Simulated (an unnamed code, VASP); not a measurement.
# MoS2: VASP beside the unnamed code, part 2 of 2

Aim: how closely do two programs agree when they are given the same cell, functional and k mesh? Of the first pair: The structure shown is the start of the unnamed-code relaxation below; VASP solves that cell, so the two are compared at the walk's first step.

VASP 6.6.1 and the unnamed code.

So far: Set-up; the unnamed code: relaxation, PBE; VASP: single point, PBE, start cell, pair 1.

## (3) VASP: single point, PBE, start cell, pair 1 (continued)

Level of this step: PBE, no spin polarisation; plane waves and PAW (Mo_sv, S) (VASP).

Numbers of over 12 decimals in the logs are rounded to 6 here.

Parts of OUTCAR (step 3):

```text
ion  position               nearest neighbor table
   1  0.667  0.333  0.320-   3 2.36   3 2.36   2 2.36   2 2.36   3 2.36   2 2.36
   2  0.000  0.000  0.371-   1 2.36   1 2.36   1 2.36
   3  0.000  0.000  0.268-   1 2.36   1 2.36   1 2.36

  LATTYP: Found a hexagonal cell.
 ALAT       =     3.1219000000
 C/A-ratio  =     9.5829831193

 Subroutine GETGRP returns: Found 12 space group operations
 (whereof  6 operations were pure point group operations)

The static configuration has the point symmetry C_3v.
 The point group associated with its full space group is D_3h.

 Found     14 irreducible k-points:

   k-points           NKPTS =     14   k-points in BZ     NKDIM =     14   number of bands    NBANDS=     19

   dimension x,y,z NGX =    20 NGY =   20 NGZ =  196
   dimension x,y,z NGXF=    40 NGYF=   40 NGZF=  392

   ENCUT  =  400.0 eV  29.40 Ry    5.42 a.u.   5.09  5.09 48.79*2*pi/ulx,y,z

   NELECT =      26.0000    total number of electrons

 k-points in reciprocal lattice and weights: Automatic mesh
   0.00000000  0.00000000  0.00000000       0.010
   0.10000000 -0.00000000  0.00000000       0.060
   0.20000000 -0.00000000  0.00000000       0.060
   0.30000000 -0.00000000  0.00000000       0.060
   0.40000000 -0.00000000  0.00000000       0.060
   0.50000000 -0.00000000  0.00000000       0.030
   0.10000000  0.10000000  0.00000000       0.060
   0.20000000  0.10000000  0.00000000       0.120
   0.30000000  0.10000000  0.00000000       0.120
[...]
0.40000000  0.20000000  0.00000000       0.060
   0.30000000  0.30000000  0.00000000       0.060

 dipolmoment           0.000000      0.000000      0.000001 electrons x Angstroem

 average (electrostatic) potential at core
       1 -84.6773       2 -94.5152       3 -94.5152

 E-fermi :  -2.2768

 k-point     1 :       0.0000    0.0000    0.0000
  band No.  band energies     occupation
    ...
      9      -6.0053      2.00000
     10      -5.0474      2.00000
     11      -4.7952      2.00000
     12      -4.7952      2.00000
     13      -3.2322      2.00000
     14      -0.2605      0.00000
     15      -0.2605      0.00000
     16       0.0789      0.00000
     17       0.0789      0.00000
     18       2.2320      0.00000
    ...

 k-point     2 :       0.1000   -0.0000    0.0000
  band No.  band energies     occupation
    ...
      9      -5.8353      2.00000
     10      -5.7417      2.00000
     11      -5.0412      2.00000
     12      -4.3420      2.00000
     13      -3.3070      2.00000
     14      -0.4313      0.00000
     15      -0.3453      0.00000
     16      -0.1051      0.00000
     17       0.0196      0.00000
     18       2.4742      0.00000
    ...

 k-point     3 :       0.2000   -0.0000    0.0000
  band No.  band energies     occupation
    ...
      9      -6.5817      2.00000
     10      -5.5706      2.00000
     11      -5.3764      2.00000
     12      -4.3527      2.00000
     13      -3.6877      2.00000
     14      -0.8571      0.00000
     15      -0.4859      0.00000
     16      -0.3389      0.00000
     17       0.5983      0.00000
     18       3.0536      0.00000
    ...

  Total        2.9499875      2.9499882      3.2302618      0.0000000      0.0000000     -0.0000000
  in kB       18.7172655     18.7172695     20.4955669      0.0000000      0.0000000     -0.0000000
  external PRESSURE =      19.3100339 kB  Pullay stress =       0.0000000 kB

  energy-cutoff  :      400.00
  volume of cell :      252.52
      direct lattice vectors                 reciprocal lattice vectors
     3.121900000  0.000000000  0.000000000     0.320317755  0.184935522  0.000000000
    -1.560950000  2.703645000  0.000000000     0.000000000  0.369871044  0.000000000
     0.000000000  0.000000000 29.917115000     0.000000000  0.000000000  0.033425683

 POSITION                                       TOTAL-FORCE (eV/Angst)
 -----------------------------------------------------------------------------------
      1.56095      0.90121      9.55946        -0.000000     -0.000000      0.000000
      0.00000      0.00000     11.08874         0.000000      0.000000      1.097184
      0.00000      0.00000      8.03018         0.000000      0.000000     -1.097184
 -----------------------------------------------------------------------------------
    total drift:                               -0.000000      0.000003      0.000102

  FREE ENERGIE OF THE ION-ELECTRON SYSTEM (eV)
  ---------------------------------------------------
  free  energy   TOTEN  =       -21.7548881921 eV

  energy  without entropy=      -21.7548881915  energy(sigma->0) =      -21.75488819

 vacuum level on the upper side and lower side of the slab         2.694         2.694

 total charge
# of ion       s       p       d       tot
------------------------------------------
    1        2.307   6.248   4.039  12.594
    2        1.364   2.368   0.000   3.731
    3        1.364   2.368   0.000   3.731
--------------------------------------------------
tot          5.035  10.983   4.039  20.057

[... 3 further parts left out ...]
```

## (4) Differences

Known differences besides the potentials themselves: the unnamed code cuts the interaction across the vacuum, VASP repeats the sheet with a dipole correction (LDIPOL); the cutoff is 420 eV in the unnamed code and 400 eV in VASP. Total energies have different zeros and are not compared.

Forces (eV/Å; atoms numbered as in POSCAR):

| atom | unnamed code x, y, z | VASP x, y, z |
| --- | --- | --- |
| Mo1 | 0.000, 0.000, 0.000 | 0.000, 0.000, 0.000 |
| S2 | 0.000, 0.000, 1.112 | 0.000, 0.000, 1.097 |
| S3 | 0.000, 0.000, -1.112 | 0.000, 0.000, -1.097 |

The forces differ by 6.8 meV/Å r.m.s., which is 1.3 % of the r.m.s. force of 0.517 eV/Å (both taken over all components). Where the cell holds vacuum, a pressure given here is an average over it and none of the material.

## (5) the unnamed code: relaxation, PBE

This run makes the geometry at which the two programs are then compared.

The structure compared here is the end of the unnamed-code relaxation.

This is the run of step 2 again, met here at its other cell.

## (6) VASP: single point, PBE, relaxed cell, pair 2

The same cell, functional, mesh and smearing now go to VASP, with its own data sets.

Contents of INCAR:

```
SYSTEM = MoS2
PREC = Accurate
ENCUT = 400
EDIFF = 1E-06
NELM = 120
ISMEAR = -1
SIGMA = 0.05
LREAL = .FALSE.
ALGO = Normal
GGA = PE
NBANDS = 19
LASPH = .TRUE.
LORBIT = 11
LWAVE = .FALSE.
LCHARG = .FALSE.
ISIF = 2
LDIPOL = .TRUE.
IDIPOL = 3
DIPOL = 0.5 0.5 0.32
LVHAR = .TRUE.
GGA_COMPAT = .FALSE.
EFERMI = MIDGAP
NELMDL = -8
KPAR = 2
```

Contents of POSCAR:

```
MoS2
1.0
    3.1848245379      0.0000000029      0.0000000000
   -1.5924122715      2.7581389550      0.0000000000
    0.0000000000      0.0000000000     29.9171149074
Mo S
1 2
Direct
    0.6666666667      0.3333333333      0.3195315404
    0.0000000000      0.0000000000      0.3717671586
    0.0000000000      0.0000000000      0.2672959221
```

Contents of KPOINTS:

```
Automatic mesh
0
Gamma
10 10 1
0 0 0
```

The projector-augmented-wave data sets are Mo_sv and S (PBE family, release 64).

Command:

```console
$ mpirun -np 2 vasp_std
```

The program printed:

```text
[... set-up lines as in an earlier step ...]
 entering main loop
       N       E                     dE             d eps       ncg     rms          rms(c)
DAV:   1     0.133087345405E+03    0.13309E+03   -0.11785E+04   756   0.838E+02
DAV:   2    -0.109679120857E+02   -0.14406E+03   -0.13970E+03   744   0.198E+02
DAV:   3    -0.232369513975E+02   -0.12269E+02   -0.12217E+02   738   0.536E+01
DAV:   4    -0.233738559998E+02   -0.13690E+00   -0.13656E+00   692   0.649E+00
[...]
DAV:  24    -0.218494829797E+02   -0.45992E-05   -0.14580E-07   491   0.110E-03    0.640E-04
DAV:  25    -0.218494842391E+02   -0.12594E-05   -0.20838E-08   382   0.749E-04    0.909E-05
DAV:  26    -0.218494849322E+02   -0.69313E-06   -0.87413E-09   369   0.343E-04
   1 F= -.21849485E+02 E0= -.21849485E+02  d E =-.239070E-08
```

Hardware: 2 MPI ranks of Intel Xeon Platinum 8488C (Sapphire Rapids), shared host.

Parts of OUTCAR (step 6):

```text
  Total       -0.1329659     -0.1329659     -0.1551551      0.0000000      0.0000000      0.0000000
  in kB       -0.8106428     -0.8106428     -0.9459221      0.0000000      0.0000000      0.0000000
  external PRESSURE =      -0.8557359 kB  Pullay stress =       0.0000000 kB

 POSITION                                       TOTAL-FORCE (eV/Angst)
 -----------------------------------------------------------------------------------
      1.59241      0.91938      9.55946        -0.000000      0.000000      0.000000
      0.00000      0.00000     11.12220         0.000000     -0.000000     -0.010252
      0.00000      0.00000      7.99672         0.000000     -0.000000      0.010252
 -----------------------------------------------------------------------------------
    total drift:                               -0.000000      0.000000      0.000039

  FREE ENERGIE OF THE ION-ELECTRON SYSTEM (eV)
  ---------------------------------------------------
  free  energy   TOTEN  =       -21.8494849322 eV

  energy  without entropy=      -21.8494849298  energy(sigma->0) =      -21.84948493

[... 1 part as in an earlier step ...]

[... 2 further parts left out ...]
[key lines of the parts left out:]
E-fermi :  -2.4410
```

## (7) Side by side

The two programs side by side:

| quantity | unnamed code | VASP | difference |
| --- | --- | --- | --- |
| gap on the k mesh (eV) | 1.793 | 1.805 | -0.012 |

The largest component of a force difference here is 8 meV/Å. A gap on the mesh is an upper bound, since the band edges may lie between its points. Where the cell holds vacuum, a pressure given here is an average over it and none of the material.

## (8) Results

| Quantity | Value |
| --- | --- |
| r.m.s. force difference (single point, PBE, start cell, pair 1) | 1.3 % of the r.m.s. force |
| difference in gap on the k mesh (single point, PBE, relaxed cell, pair 2) | -0.012 eV |

In words: The r.m.s. force difference is 1.3 % of the r.m.s. force (single point, PBE, start cell, pair 1), within the 3 % picked in this series as the mark of a large difference. How closely two codes agree says nothing of how well the functional describes the real material.

[Lines on the potential files, build, host, timing and source positions are cut from VASP's logs without a mark.]

[Logs are printed without paths, hosts, clocks, repeated set-up lines and the standing remarks that a program may print on its own settings, such as how far it seeks lower states.]

[Hosts, paths, dates, database ids (printed as entryN), source tags and the programs' standing remarks are cut or masked in the printed files.]

[VASP runs that did not converge can be left out without a line of their own.]
